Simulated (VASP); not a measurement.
# CaHg (P1) in VASP: a series of runs

One crystal, CaHg, is run at these levels: PBEsol; tasks: single point.

All numbers are computed with VASP 6.6.1; they aren't measurements. Logs are shortened: lines on timing, memory, paths and dates and some standing lists are left out, and cuts for length are marked.

### Step 1. The structure

The typed cell holds 2 atoms: a = 3.755 Å, b = 3.755 Å, c = 3.755 Å, α = 90.00°, β = 90.00°, γ = 90.00°.

The cell comes from a database or a generator and needn't be the stable form of this composition.

### Step 2. Single point, PBEsol

Contents of INCAR:

```
SYSTEM = CaHg
PREC = Accurate ; ENCUT = 520
EDIFF = 1E-7 ; ISMEAR = 1
SIGMA = 0.01 ; LREAL = .FALSE.
LASPH = .TRUE. ; NELM = 80
ALGO = Normal ; ISIF = 2
LWAVE = .FALSE. ; LCHARG = .TRUE.
GGA = PS ; LELF = .TRUE.
LVHAR = .TRUE. ; NBANDS = 18
```

Contents of KPOINTS:

```
regular mesh
0
G
  3 3 3
  0 0 0
```

Contents of POSCAR:

```
CaHg
1.0
    3.7546550000      0.0000000000      0.0000000000
    0.0000000000      3.7546550000      0.0000000000
    0.0000000000      0.0000000000      3.7546550000
Ca Hg
1 1
Direct
   -0.0045121717      0.0105918019     -0.0246267702
    0.5009015323      0.4978837710      0.5049204024
```

Potentials or basis: VASP PAW PBE potentials, release 64 (Ca_sv, Hg).

The run is started by

```console
cat potpaw_PBE.64/Ca_sv/POTCAR potpaw_PBE.64/Hg/POTCAR > POTCAR
mpirun -np 1 vasp_std > vasp.out
```

OUTCAR:

```text
SYSTEM = CaHg
   PREC = Accurate
   ENCUT = 520
   EDIFF = 1E-7
   ISMEAR = 1
   LREAL = .FALSE.
   LASPH = .TRUE.
   NELM = 80
   ISIF = 2
   GGA = PS

 ion  position               nearest neighbor table
   1  0.995  0.011  0.975-   2 3.15   2 3.17   2 3.21   2 3.23   2 3.28   2 3.30   2 3.33   2 3.36

   2  0.501  0.498  0.505-   1 3.15   1 3.17   1 3.21   1 3.23   1 3.28   1 3.30   1 3.33   1 3.36

  LATTYP: Found a simple cubic cell.
 ALAT       =     3.7546550000

  Lattice vectors:

 A1 = (   3.7546550000,   0.0000000000,   0.0000000000)
 A2 = (   0.0000000000,   3.7546550000,   0.0000000000)
 A3 = (   0.0000000000,   0.0000000000,   3.7546550000)

Analysis of symmetry for initial positions (statically):
=====================================================================
 Subroutine PRICEL returns:
 Original cell was already a primitive cell.

 Routine SETGRP: Setting up the symmetry group for a
 simple cubic supercell.

 Subroutine GETGRP returns: Found  1 space group operations
 (whereof  1 operations were pure point group operations)
 out of a pool of 48 trial point group operations.

The static configuration has the point symmetry C_1 .

Analysis of symmetry for dynamics (positions and initial velocities):
=====================================================================
 Subroutine PRICEL returns:
 Original cell was already a primitive cell.

 Routine SETGRP: Setting up the symmetry group for a
 simple cubic supercell.

 Subroutine GETGRP returns: Found  1 space group operations
 (whereof  1 operations were pure point group operations)
 out of a pool of 48 trial point group operations.

The dynamic configuration has the point symmetry C_1 .

 Subroutine INISYM returns: Found  1 space group operations
 (whereof  1 operations are pure point group operations),
 and found     1 'primitive' translations

----------------------------------------------------------------------------------------

                                     Primitive cell

  volume of cell :      52.9310

  direct lattice vectors                    reciprocal lattice vectors
     3.754655000  0.000000000  0.000000000     0.266336055  0.000000000  0.000000000
     0.000000000  3.754655000  0.000000000     0.000000000  0.266336055  0.000000000
     0.000000000  0.000000000  3.754655000     0.000000000  0.000000000  0.266336055

  length of vectors
     3.754655000  3.754655000  3.754655000     0.266336055  0.266336055  0.266336055

  position of ions in fractional coordinates (direct lattice)
[... 68 lines left out ...]
   EDIFF  = 0.1E-06   stopping-criterion for ELM
   LREAL  =      F    real-space projection
   EDIFFG = 0.1E-05   stopping-criterion for IOM
   NSW    =      0    number of steps for IOM
   IBRION =     -1    ionic relax: 0-MD 1-quasi-New 2-CG
   NFREE  =      0    steps in history (QN), initial steepest desc. (CG)
   ISIF   =      2    stress and relaxation
   ISYM   =      2    0-nonsym 1-usesym 2-fastsym
   POTIM  = 0.5000    time-step for ionic-motion
   TEBEG  =    0.0;   TEEND  =   0.0 temperature during run
   PSTRESS=    0.0 pullay stress
   NELECT =      22.0000    total number of electrons
   NUPDOWN=      -1.0000    fix difference up-down
   EMIN   =  10.00;   EMAX   =-10.00  energy-range for DOS
   EFERMI =   0.00;   METHOD = LEGACY
   ISMEAR =     1;   SIGMA  =   0.01  broadening in eV -4-tet -1-fermi 0-gaus
   EFERMI_NEDOS =   21; number of points for ismear=-14 and -15
   IALGO  =     38    algorithm
   IMIX   =      4    mixing-type and parameters
     AMIX     =   0.40;   BMIX     =  1.00
     AMIX_MAG =   1.60;   BMIX_MAG =  1.00
  volume/ion in A,a.u.               =      26.47       178.60
  Fermi-wavevector in a.u.,A,eV,Ry     =   1.221741  2.308755 20.308739  1.492650
  Thomas-Fermi vector in A             =   2.356912
   LORBIT       =      0    0 simple, 1 ext, 2 COOP (PROOUT), +10 PAW based schemes
   GGA     = PS    functional components
   LHFCALC =     F    Hartree Fock is set to
   AEXX    =    0.0000 exact exchange contribution
   IVDW    =     0    specifies the selected vdW correction
   LEPSILON=     F    determine dielectric tensor
   LRPA    =     F    only Hartree local field effects (RPA)
 non-spin polarized calculation
 Methfessel and Paxton  Order N= 1 SIGMA  =   0.01
  energy-cutoff  :      520.00
  volume of cell :       52.93
 maximum number of plane-waves:      1436
   NGX = 13   NGY = 13   NGZ = 13

 number of electron      22.0000004 magnetization

 Free energy of the ion-electron system (eV)
  ---------------------------------------------------
  ext. energy  EPLUGINS =         0.00000000
  ---------------------------------------------------
  free energy    TOTEN  =        -3.25871206 eV

  energy without entropy =       -3.25720908  energy(sigma->0) =       -3.25821107

 E-fermi :   3.1926     XC(G=0):  -9.9166

 val. band max:        3.1915213949   @ k =   0.3333  -0.3333   0.3333
 cond. band min:       3.1929491184   @ k =   0.3333  -0.3333   0.3333
 fundamental gap:      0.0014277236
 Fermi energy:         3.1925569848

 k-point     1 :       0.0000    0.0000    0.0000
  band No.  band energies     occupation
      1     -37.7316      2.00000
      2     -18.8017      2.00000
      3     -18.7951      2.00000
      4     -18.7895      2.00000
      5      -4.3625      2.00000
      6      -4.3458      2.00000
[... 271 lines left out ...]
      5      -4.1770      2.00000
      6      -4.1212      2.00000
[... 10 lines left out ...]
     17       9.5729      0.00000
     18       9.5780      0.00000

------------------------ aborting loop because EDIFF is reached ----------------------------------------

  FORCE on cell =-STRESS in cart. coord.  units (eV):
  Direction    XX          YY          ZZ          XY          YZ          ZX
  --------------------------------------------------------------------------------------
  -------------------------------------------------------------------------------------
  Total        0.0979947      0.1814461      0.2327492     -0.0026052     -0.0531667      0.0213081
  in kB        2.9662174      5.4922223      7.0451246     -0.0788579     -1.6093103      0.6449779
  external PRESSURE =       5.1678548 kB  Pullay stress =       0.0000000 kB

 VOLUME and BASIS-vectors are now :
 -----------------------------------------------------------------------------
  energy-cutoff  :      520.00
  volume of cell :       52.93
      direct lattice vectors                 reciprocal lattice vectors
     3.754655000  0.000000000  0.000000000     0.266336055  0.000000000  0.000000000
     0.000000000  3.754655000  0.000000000     0.000000000  0.266336055  0.000000000
     0.000000000  0.000000000  3.754655000     0.000000000  0.000000000  0.266336055

 POSITION                                       TOTAL-FORCE (eV/Angst)
 -----------------------------------------------------------------------------------
      3.73771      0.03977      3.66219         0.032410     -0.077427      0.189408
      1.88071      1.86938      1.89580        -0.032410      0.077427     -0.189408
 -----------------------------------------------------------------------------------
    total drift:                               -0.000163      0.000006     -0.000142

  FREE ENERGIE OF THE ION-ELECTRON SYSTEM (eV)
  ---------------------------------------------------
  free  energy   TOTEN  =        -3.2587120631 eV

  energy  without entropy=       -3.2572090801  energy(sigma->0) =       -3.25821107
```

OSZICAR:

```text
N       E                     dE             d eps       ncg     rms          rms(c)
DAV:   1     0.172589788198E+03    0.17259E+03   -0.11023E+04   504   0.119E+03
DAV:   2     0.166151946710E+01   -0.17093E+03   -0.16594E+03   530   0.320E+02
DAV:   3    -0.353793744241E+01   -0.51995E+01   -0.51491E+01   768   0.560E+01
[... 11 lines left out ...]
DAV:  15    -0.325871360034E+01    0.98516E-05   -0.40343E-05   596   0.138E-02    0.123E-02
DAV:  16    -0.325871227966E+01    0.13207E-05   -0.74370E-06   560   0.449E-03    0.155E-03
DAV:  17    -0.325871228736E+01   -0.76911E-08   -0.15984E-06   384   0.293E-03    0.489E-03
DAV:  18    -0.325871207348E+01    0.21388E-06   -0.10727E-06   302   0.157E-03    0.278E-04
DAV:  19    -0.325871206306E+01    0.10424E-07   -0.15092E-08   278   0.647E-04
   1 F= -.32587121E+01 E0= -.32582111E+01  d E =-.150298E-02
```

It took 23 s on 1 thread of Intel Xeon Platinum 8375C at 2.90GHz (Ice Lake), shared host; peak memory 0.16 GiB.

Results:

| Quantity | Value |
| --- | --- |
| Free energy | -3.2587 eV |
| Pressure | 0.5 GPa |
| Largest force | 0.207 eV/Å |
| Band gap on the k mesh | none (metal or under the smearing width) |

Forces on the atoms (eV/Å):
```
Ca   0.032 -0.077  0.189
Hg  -0.032  0.077 -0.189
```

Caveat: the k mesh is coarse (spacing up to 0.56 Å⁻¹), so the values aren't converged; the PAW data sets were made with another functional, which shifts forces and pressure a little. The run has no spin-orbit coupling, so splittings on Hg are missing.

### Step 3. Single point, PBEsol

Contents of INCAR:

```
PREC = Accurate
ENCUT = 520
EDIFF = 1E-7
ISMEAR = 1
SIGMA = 0.01
LREAL = F
LASPH = T
NELM = 100
ALGO = Normal
ISIF = 2
LWAVE = F
LCHARG = F
GGA = PS
NBANDS = 18
```

Contents of KPOINTS:

```
Automatic mesh
0
Gamma
  3 3 3
```

Contents of POSCAR:

```
CaHg
1.0
    3.7546550000      0.0000000000      0.0000000000
    0.0000000000      3.7546550000      0.0000000000
    0.0000000000      0.0000000000      3.7546550000
Ca Hg
1 1
Direct
   -0.0048487140      0.0113806907     -0.0264503628
    0.5009687757      0.4977261527      0.5052847555
```

Potentials or basis: VASP PAW PBE potentials, release 64 (Ca_sv, Hg).

The run is started by

```console
cat potpaw_PBE.64/Ca_sv/POTCAR potpaw_PBE.64/Hg/POTCAR > POTCAR
mpirun -np 1 vasp_std > vasp.out
```

It took 21 s on 1 thread of Intel Xeon Platinum 8375C at 2.90GHz (Ice Lake), shared host; peak memory 0.16 GiB.

The run converged. Its results:

```
Free energy            : -3.2568 eV
Pressure               : 0.5 GPa
Largest force          : 0.221 eV/Å
Band gap on the k mesh : none (metal or under the smearing width)
```

Forces in eV/Å, atoms in the order of the input:
```
Ca   0.034 -0.082  0.202
Hg  -0.034  0.082 -0.202
```

Stress tensor (GPa, compression positive):
```
 0.28 -0.01  0.09
-0.01  0.59 -0.21
 0.09 -0.21  0.78
```

Levels at points of the mesh, in eV from the Fermi level:
```
           k point  band 9  band 10  band 11  band 12  band 13  band 14
(0.00, 0.00, 0.00)   -7.04    -7.04     1.77     1.83     4.33     4.35
```

Caveat: the k mesh is coarse (spacing up to 0.56 Å⁻¹), so the values aren't converged; the PAW data sets were made with another functional, which shifts forces and pressure a little.

### Step 4. Single point, PBEsol

Contents of INCAR:

```
ALGO = Normal ; EDIFF = 1E-6
ENCUT = 520 ; GGA = PS
ISIF = 2 ; ISMEAR = 1
LASPH = True ; LCHARG = False
LREAL = False ; LWAVE = False
NBANDS = 18 ; NELM = 80
PREC = Accurate ; SIGMA = 0.01
```

Contents of KPOINTS:

```
k-points
0
Gamma
  3 3 3
```

Contents of POSCAR:

```
CaHg
1.0
    3.7546550000      0.0000000000      0.0000000000
    0.0000000000      3.7546550000      0.0000000000
    0.0000000000      0.0000000000      3.7546550000
Ca Hg
1 1
Direct
   -0.0051765856      0.0121487772     -0.0282218235
    0.5010342867      0.4975726919      0.5056386927
```

Potentials or basis: VASP PAW PBE potentials, release 64 (Ca_sv, Hg).

The run is started by

```console
cat potpaw_PBE.64/Ca_sv/POTCAR potpaw_PBE.64/Hg/POTCAR > POTCAR
mpirun -np 1 vasp_std > vasp.out
```

OUTCAR:

```text
EDIFF = 1E-6
   ENCUT = 520
   GGA = PS
   ISIF = 2
   ISMEAR = 1
   LASPH = True
   LREAL = False
   NELM = 80
   PREC = Accurate

 ion  position               nearest neighbor table
   1  0.995  0.012  0.972-   2 3.13   2 3.16   2 3.20   2 3.23   2 3.28   2 3.31   2 3.34   2 3.37

   2  0.501  0.498  0.506-   1 3.13   1 3.16   1 3.20   1 3.23   1 3.28   1 3.31   1 3.34   1 3.37

  LATTYP: Found a simple cubic cell.
 ALAT       =     3.7546550000

  Lattice vectors:

 A1 = (   3.7546550000,   0.0000000000,   0.0000000000)
 A2 = (   0.0000000000,   3.7546550000,   0.0000000000)
 A3 = (   0.0000000000,   0.0000000000,   3.7546550000)

Analysis of symmetry for initial positions (statically):
=====================================================================
 Subroutine PRICEL returns:
 Original cell was already a primitive cell.

 Routine SETGRP: Setting up the symmetry group for a
 simple cubic supercell.

 Subroutine GETGRP returns: Found  1 space group operations
 (whereof  1 operations were pure point group operations)
 out of a pool of 48 trial point group operations.

The static configuration has the point symmetry C_1 .

[... 148 lines left out ...]
  energy without entropy =       -3.25335212  energy(sigma->0) =       -3.25429202

 E-fermi :   3.1915     XC(G=0):  -9.9161

 val. band max:        3.1902387611   @ k =   0.3333  -0.3333   0.3333
 cond. band min:       3.1920737756   @ k =   0.3333  -0.3333   0.3333
 fundamental gap:      0.0018350145
 Fermi energy:         3.1914768673

 k-point     1 :       0.0000    0.0000    0.0000
  band No.  band energies     occupation
      1     -37.7315      2.00000
      2     -18.8036      2.00000
      3     -18.7955      2.00000
      4     -18.7877      2.00000
      5      -4.3682      2.00000
      6      -4.3459      2.00000
[... 271 lines left out ...]
      5      -4.1781      2.00000
      6      -4.1263      2.00000
[... 10 lines left out ...]
     17       9.5696      0.00000
     18       9.5764      0.00000

------------------------ aborting loop because EDIFF is reached ----------------------------------------

  FORCE on cell =-STRESS in cart. coord.  units (eV):
  Direction    XX          YY          ZZ          XY          YZ          ZX
  --------------------------------------------------------------------------------------
  -------------------------------------------------------------------------------------
  Total        0.0781901      0.2009088      0.2786597     -0.0063860     -0.0889832      0.0398364
  in kB        2.3667486      6.0813417      8.4347964     -0.1932998     -2.6934479      1.2058133
  external PRESSURE =       5.6276289 kB  Pullay stress =       0.0000000 kB

 VOLUME and BASIS-vectors are now :
 -----------------------------------------------------------------------------
  energy-cutoff  :      520.00
  volume of cell :       52.93
      direct lattice vectors                 reciprocal lattice vectors
     3.754655000  0.000000000  0.000000000     0.266336055  0.000000000  0.000000000
     0.000000000  3.754655000  0.000000000     0.000000000  0.266336055  0.000000000
     0.000000000  0.000000000  3.754655000     0.000000000  0.000000000  0.266336055

 POSITION                                       TOTAL-FORCE (eV/Angst)
 -----------------------------------------------------------------------------------
      3.73522      0.04561      3.64869         0.036399     -0.086800      0.214923
      1.88121      1.86821      1.89850        -0.036399      0.086800     -0.214923
 -----------------------------------------------------------------------------------
    total drift:                               -0.000226     -0.000014     -0.000284

  FREE ENERGIE OF THE ION-ELECTRON SYSTEM (eV)
  ---------------------------------------------------
  free  energy   TOTEN  =        -3.2547619741 eV

  energy  without entropy=       -3.2533521214  energy(sigma->0) =       -3.25429202
```

Run time: 19 s. Hardware: 1 thread of Intel Xeon Platinum 8375C at 2.90GHz (Ice Lake), shared host; peak memory 0.16 GiB.

Results:

- Free energy: -3.2548 eV
- Pressure: 0.6 GPa
- Largest force: 0.235 eV/Å
- Band gap on the k mesh: none (metal or under the smearing width)

Forces on the atoms (eV/Å):
```
Ca   0.036 -0.087  0.215
Hg  -0.036  0.087 -0.215
```

Stress tensor (GPa, compression positive):
```
 0.24 -0.02  0.12
-0.02  0.61 -0.27
 0.12 -0.27  0.84
```

Levels at points of the mesh, in eV from the Fermi level:
| k point | band 9 | band 10 | band 11 | band 12 | band 13 | band 14 |
| --- | --- | --- | --- | --- | --- | --- |
| (0.00, 0.00, 0.00) | -7.04 | -7.04 | 1.76 | 1.83 | 4.33 | 4.34 |

Caveat: the k mesh is coarse (spacing up to 0.56 Å⁻¹), so the values aren't converged; the PAW data sets were made with another functional, which shifts forces and pressure a little.

(Part 1 of 2 ends here.)
